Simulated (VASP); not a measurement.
# MgTl (Cmmm) in VASP: notebook

The runs below take MgTl through single point, with PBEsol.

Program: VASP 6.6.1. These are calculated values, not measurements. Logs are shortened: lines on timing, memory, paths and dates and some standing lists are left out, and cuts for length are marked.

### Step 1. The cell of the first run

Symmetry: Cmmm, No. 65, orthorhombic system. The conventional cell has a = 5.121 Å, b = 5.160 Å, c = 3.635 Å, α = 90.00°, β = 90.00°, γ = 90.00°. Within 4.1 Å of Mg (site symmetry mmm) lie 8 Tl at 3.14 to 3.16 Å and 6 Mg at 3.63 to 3.64 Å. Within 4.1 Å of Tl (site symmetry mmm) lie 8 Mg at 3.14 to 3.16 Å and 6 Tl at 3.63 to 3.64 Å.

### Step 2. Single point, PBEsol (strain +0.0075 x Voigt [0, 0, 0, 0, 1, 0])

Input file INCAR:

```
SYSTEM = MgTl
ALGO = Fast ; EDIFF = 1E-7
ENCUT = 520 ; GGA = PS
ISIF = 2 ; ISMEAR = 0
LASPH = .True. ; LCHARG = .True.
LELF = .True. ; LREAL = .False.
LVHAR = .True. ; LWAVE = .False.
NBANDS = 14 ; NELM = 60
PREC = Accurate ; SIGMA = 0.15
```

Input file KPOINTS:

```
k-points
0
Gamma
  14 14 14
  0 0 0
```

Input file POSCAR:

```
MgTl
1.0
    3.6350000000      0.0000000000      0.0136312500
    0.0000000000      3.6350000000      0.0000000000
    0.0136312500      0.0000000000      3.6350000000
Mg Tl
1 1
Direct
    0.0000000000      0.0000000000      0.0000000000
    0.5000000000      0.5000000000      0.5000000000
```

Potentials or basis: VASP PAW PBE potentials, release 64 (Mg, Tl_d).

Launch:

```
$ cat potpaw_PBE.64/Mg/POTCAR potpaw_PBE.64/Tl_d/POTCAR > POTCAR
$ mpirun -np 1 vasp_std > vasp.out
```

OUTCAR:

```text
SYSTEM = MgTl
   EDIFF = 1E-7
   ENCUT = 520
   GGA = PS
   ISIF = 2
   ISMEAR = 0
   LASPH = .True.
   LREAL = .False.
   NELM = 60
   PREC = Accurate

 ion  position               nearest neighbor table
   1  0.000  0.000  0.000-   2 3.14   2 3.14   2 3.14   2 3.14   2 3.16   2 3.16   2 3.16   2 3.16

   2  0.500  0.500  0.500-   1 3.14   1 3.14   1 3.14   1 3.14   1 3.16   1 3.16   1 3.16   1 3.16

  LATTYP: Found a base centered orthorhombic cell.
 ALAT       =     5.1213888006
 B/A-ratio  =     1.0075282309
 C/A-ratio  =     0.7097684127

  Lattice vectors:

 A1 = (  -3.6350000000,   0.0000000000,  -0.0136312500)
 A2 = (   0.0136312500,   0.0000000000,   3.6350000000)
 A3 = (   0.0000000000,   3.6350000000,   0.0000000000)

Analysis of symmetry for initial positions (statically):
=====================================================================
 Subroutine PRICEL returns:
 Original cell was already a primitive cell.

 Routine SETGRP: Setting up the symmetry group for a
 base centered orthorhombic supercell.

 Subroutine GETGRP returns: Found  8 space group operations
 (whereof  8 operations were pure point group operations)
 out of a pool of  8 trial point group operations.

The static configuration has the point symmetry D_2h.

Analysis of symmetry for dynamics (positions and initial velocities):
=====================================================================
 Subroutine PRICEL returns:
 Original cell was already a primitive cell.

 Routine SETGRP: Setting up the symmetry group for a
 base centered orthorhombic supercell.

 Subroutine GETGRP returns: Found  8 space group operations
 (whereof  8 operations were pure point group operations)
 out of a pool of  8 trial point group operations.

The dynamic configuration has the point symmetry D_2h.

 Subroutine INISYM returns: Found  8 space group operations
 (whereof  8 operations are pure point group operations),
 and found     1 'primitive' translations

----------------------------------------------------------------------------------------

                                     Primitive cell

  volume of cell :      48.0294

  direct lattice vectors                    reciprocal lattice vectors
     3.635000000  0.000000000  0.013631250     0.275107032  0.000000000 -0.001031651
     0.000000000  3.635000000  0.000000000     0.000000000  0.275103164  0.000000000
     0.013631250  0.000000000  3.635000000    -0.001031651  0.000000000  0.275107032

  length of vectors
     3.635025559  3.635000000  3.635025559     0.275108967  0.275103164  0.275108967

  position of ions in fractional coordinates (direct lattice)
     0.000000000  0.000000000  0.000000000
     0.500000000  0.500000000  0.500000000

  ion indices of the primitive-cell ions
   primitive index   ion index
                 1           1
                 2           2

----------------------------------------------------------------------------------------

 KPOINTS: k-points

Automatic generation of k-mesh.
 Grid dimensions read from file:
 generate k-points for:   14   14   14

 Generating k-lattice:

  Cartesian coordinates                     Fractional coordinates (reciprocal lattice)
     0.019650502  0.000000000 -0.000073689     0.071428571  0.000000000  0.000000000
     0.000000000  0.019650226  0.000000000     0.000000000  0.071428571  0.000000000
    -0.000073689  0.000000000  0.019650502     0.000000000  0.000000000  0.071428571

  Length of vectors
     0.019650640  0.019650226  0.019650640

  Shift w.r.t. Gamma in fractional coordinates (k-lattice)
     0.000000000  0.000000000  0.000000000

 Subroutine IBZKPT returns following result:
 ===========================================

 Found    456 irreducible k-points:

 Following reciprocal coordinates:
            Coordinates               Weight
  0.000000  0.000000  0.000000      1.000000
  0.071429  0.000000  0.000000      4.000000
  0.142857  0.000000  0.000000      4.000000
  0.214286  0.000000  0.000000      4.000000
  0.285714  0.000000  0.000000      4.000000
  0.357143  0.000000  0.000000      4.000000
[... 16 lines left out ...]
  0.428571  0.142857  0.000000      8.000000
  0.500000  0.142857  0.000000      4.000000
 [... further k-points ...]
   k-points           NKPTS =    456   k-points in BZ     NKDIM =    456   number of bands    NBANDS=     14
   number of dos      NEDOS =    301   number of ions     NIONS =      2
   total plane-waves  NPLWV =  21952
   dimension x,y,z NGX =    28 NGY =   28 NGZ =   28
   dimension x,y,z NGXF=    56 NGYF=   56 NGZF=   56
   ions per type =               1   1
   NGX,Y,Z   is equivalent  to a cutoff of  12.81, 12.81, 12.81 a.u.
   NGXF,Y,Z  is equivalent  to a cutoff of  25.61, 25.61, 25.61 a.u.
 SYSTEM =  MgTl
   PREC   = accura    normal or accurate (medium, high low for compatibility)
   ISTART =      0    job   : 0-new  1-cont  2-samecut
   ICHARG =      2    charge: 1-file 2-atom 10-const
   ISPIN  =      1    spin polarized calculation?
   LNONCOLLINEAR =      F non collinear calculations
   LSORBIT =      F    spin-orbit coupling
   LASPH  =      T    aspherical Exc in radial PAW
   ENCUT  =  520.0 eV  38.22 Ry    6.18 a.u.   6.76  6.76  6.76*2*pi/ulx,y,z
   NELM   =     60;   NELMIN=  2; NELMDL= -5     # of ELM steps
   EDIFF  = 0.1E-06   stopping-criterion for ELM
   LREAL  =      F    real-space projection
   EDIFFG = 0.1E-05   stopping-criterion for IOM
   NSW    =      0    number of steps for IOM
   IBRION =     -1    ionic relax: 0-MD 1-quasi-New 2-CG
   NFREE  =      0    steps in history (QN), initial steepest desc. (CG)
   ISIF   =      2    stress and relaxation
   ISYM   =      2    0-nonsym 1-usesym 2-fastsym
   POTIM  = 0.5000    time-step for ionic-motion
   TEBEG  =    0.0;   TEEND  =   0.0 temperature during run
   PSTRESS=    0.0 pullay stress
   NELECT =      15.0000    total number of electrons
   NUPDOWN=      -1.0000    fix difference up-down
   EMIN   =  10.00;   EMAX   =-10.00  energy-range for DOS
   EFERMI =   0.00;   METHOD = LEGACY
   ISMEAR =     0;   SIGMA  =   0.15  broadening in eV -4-tet -1-fermi 0-gaus
   EFERMI_NEDOS =   21; number of points for ismear=-14 and -15
   IALGO  =     68    algorithm
   IMIX   =      4    mixing-type and parameters
     AMIX     =   0.40;   BMIX     =  1.00
     AMIX_MAG =   1.60;   BMIX_MAG =  1.00
  volume/ion in A,a.u.               =      24.01       162.06
  Fermi-wavevector in a.u.,A,eV,Ry     =   1.110716  2.098948 16.785360  1.233689
  Thomas-Fermi vector in A             =   2.247270
   LORBIT       =      0    0 simple, 1 ext, 2 COOP (PROOUT), +10 PAW based schemes
   GGA     = PS    functional components
   LHFCALC =     F    Hartree Fock is set to
   AEXX    =    0.0000 exact exchange contribution
   IVDW    =     0    specifies the selected vdW correction
   LEPSILON=     F    determine dielectric tensor
   LRPA    =     F    only Hartree local field effects (RPA)
 non-spin polarized calculation
 RMM-DIIS sequential band-by-band and
 Gauss-broadening in eV      SIGMA  =   0.15
  energy-cutoff  :      520.00
  volume of cell :       48.03
 maximum number of plane-waves:      1328
   NGX = 13   NGY = 13   NGZ = 13

 number of electron      14.9999994 magnetization

 Free energy of the ion-electron system (eV)
  ---------------------------------------------------
  ext. energy  EPLUGINS =         0.00000000
  ---------------------------------------------------
  free energy    TOTEN  =        -4.53032485 eV

  energy without entropy =       -4.52142705  energy(sigma->0) =       -4.52587595

 E-fermi :   5.4776     XC(G=0):  -9.8429

 val. band max:        5.4764786910   @ k =   0.2857   0.2143   0.1429
 cond. band min:       5.4887135704   @ k =  -0.2857   0.2143   0.1429
 fundamental gap:      0.0122348794
 Fermi energy:         5.4776060222

 k-point     1 :       0.0000    0.0000    0.0000
  band No.  band energies     occupation
      1      -6.2809      2.00000
      2      -6.2808      2.00000
      3      -5.9301      2.00000
      4      -5.9276      2.00000
      5      -5.9250      2.00000
      6      -4.1380      2.00000
      7       7.8626      0.00000
      8       7.8872      0.00000
      9       7.9130      0.00000
     10       8.8900      0.00000
     11      10.7330      0.00000
     12      10.7333      0.00000
     13      19.0062      0.00000
     14      19.0868      0.00000

 k-point     2 :       0.0714    0.0000    0.0000
  band No.  band energies     occupation
      1      -6.2792      2.00000
      2      -6.2662      2.00000
      3      -5.9350      2.00000
      4      -5.9342      2.00000
      5      -5.9261      2.00000
      6      -4.0787      2.00000
      7       6.9461      0.00000
      8       7.9553      0.00000
      9       7.9563      0.00000
     10       9.3453      0.00000
     11      10.7598      0.00000
     12      11.3548      0.00000
     13      18.1454      0.00000
     14      18.1875      0.00000

 k-point     3 :       0.1429    0.0000    0.0000
  band No.  band energies     occupation
      1      -6.2744      2.00000
      2      -6.2262      2.00000
      3      -5.9527      2.00000
      4      -5.9525      2.00000
      5      -5.9247      2.00000
      6      -3.8995      2.00000
      7       5.5697      0.38500
      8       8.1564      0.00000
      9       8.1569      0.00000
     10       9.6742      0.00000
     11      10.8388      0.00000
     12      12.8102      0.00000
     13      16.9010      0.00000
     14      16.9261      0.00000
[... 324 lines left out ...]
 k-point    23 :       0.4286    0.1429    0.0000
  band No.  band energies     occupation
      1      -6.2107      2.00000
      2      -6.0966      2.00000
      3      -6.0480      2.00000
      4      -5.9903      2.00000
      5      -5.9382      2.00000
      6      -1.9626      2.00000
      7       1.2284      2.00000
      8       7.5657      0.00000
      9       9.9658      0.00000
     10      10.1873      0.00000
     11      12.0935      0.00000
     12      12.9809      0.00000
     13      13.1741      0.00000
     14      15.2619      0.00000

 k-point    24 :       0.5000    0.1429    0.0000
  band No.  band energies     occupation
      1      -6.2089      2.00000
      2      -6.1038      2.00000
      3      -6.0542      2.00000
      4      -5.9780      2.00000
      5      -5.9375      2.00000
      6      -1.7152      2.00000
      7       0.8566      2.00000
      8       7.8280      0.00000
      9       9.6354      0.00000
     10      10.4293      0.00000
     11      12.4251      0.00000
     12      12.6419      0.00000
     13      12.8273      0.00000
     14      15.4070      0.00000

 [... further k-points ...]

------------------------ aborting loop because EDIFF is reached ----------------------------------------

  FORCE on cell =-STRESS in cart. coord.  units (eV):
  Direction    XX          YY          ZZ          XY          YZ          ZX
  --------------------------------------------------------------------------------------
  -------------------------------------------------------------------------------------
  Total       -0.2274050     -0.2289060     -0.2274050      0.0000000      0.0000000     -0.0155900
  in kB       -7.5858377     -7.6359061     -7.5858377      0.0000000      0.0000000     -0.5200564
  external PRESSURE =      -7.6025272 kB  Pullay stress =       0.0000000 kB

 VOLUME and BASIS-vectors are now :
 -----------------------------------------------------------------------------
  energy-cutoff  :      520.00
  volume of cell :       48.03
      direct lattice vectors                 reciprocal lattice vectors
     3.635000000  0.000000000  0.013631250     0.275107032  0.000000000 -0.001031651
     0.000000000  3.635000000  0.000000000     0.000000000  0.275103164  0.000000000
     0.013631250  0.000000000  3.635000000    -0.001031651  0.000000000  0.275107032

 POSITION                                       TOTAL-FORCE (eV/Angst)
 -----------------------------------------------------------------------------------
      0.00000      0.00000      0.00000         0.000000      0.000000      0.000000
      1.82432      1.81750      1.82432        -0.000000      0.000000      0.000000
 -----------------------------------------------------------------------------------
    total drift:                                0.000000      0.000000      0.000000

  FREE ENERGIE OF THE ION-ELECTRON SYSTEM (eV)
  ---------------------------------------------------
  free  energy   TOTEN  =        -4.5303248523 eV

  energy  without entropy=       -4.5214270476  energy(sigma->0) =       -4.52587595
```

Wall time 1.9 min (1 thread of Intel Xeon 6975P-C (Granite Rapids), shared host); peak memory 0.43 GiB.

Results:

```yaml
Free_energy: -4.5303 eV
Pressure: -0.8 GPa
Band_gap_on_the_k_mesh: zero (an odd number of electrons rules out a gap without spin polarisation)
```

Stress tensor (GPa, compression positive):
```
-0.76  0.00 -0.05
 0.00 -0.76  0.00
-0.05  0.00 -0.76
```

Caveat: the cell differs from its parent crystal (strain +0.0075 x Voigt [0, 0, 0, 0, 1, 0]); the PAW data sets were made with another functional, which shifts forces and pressure a little; spin-orbit coupling is left out, which moves the levels of the heavy elements.

(Continued in part 2 of 2.)
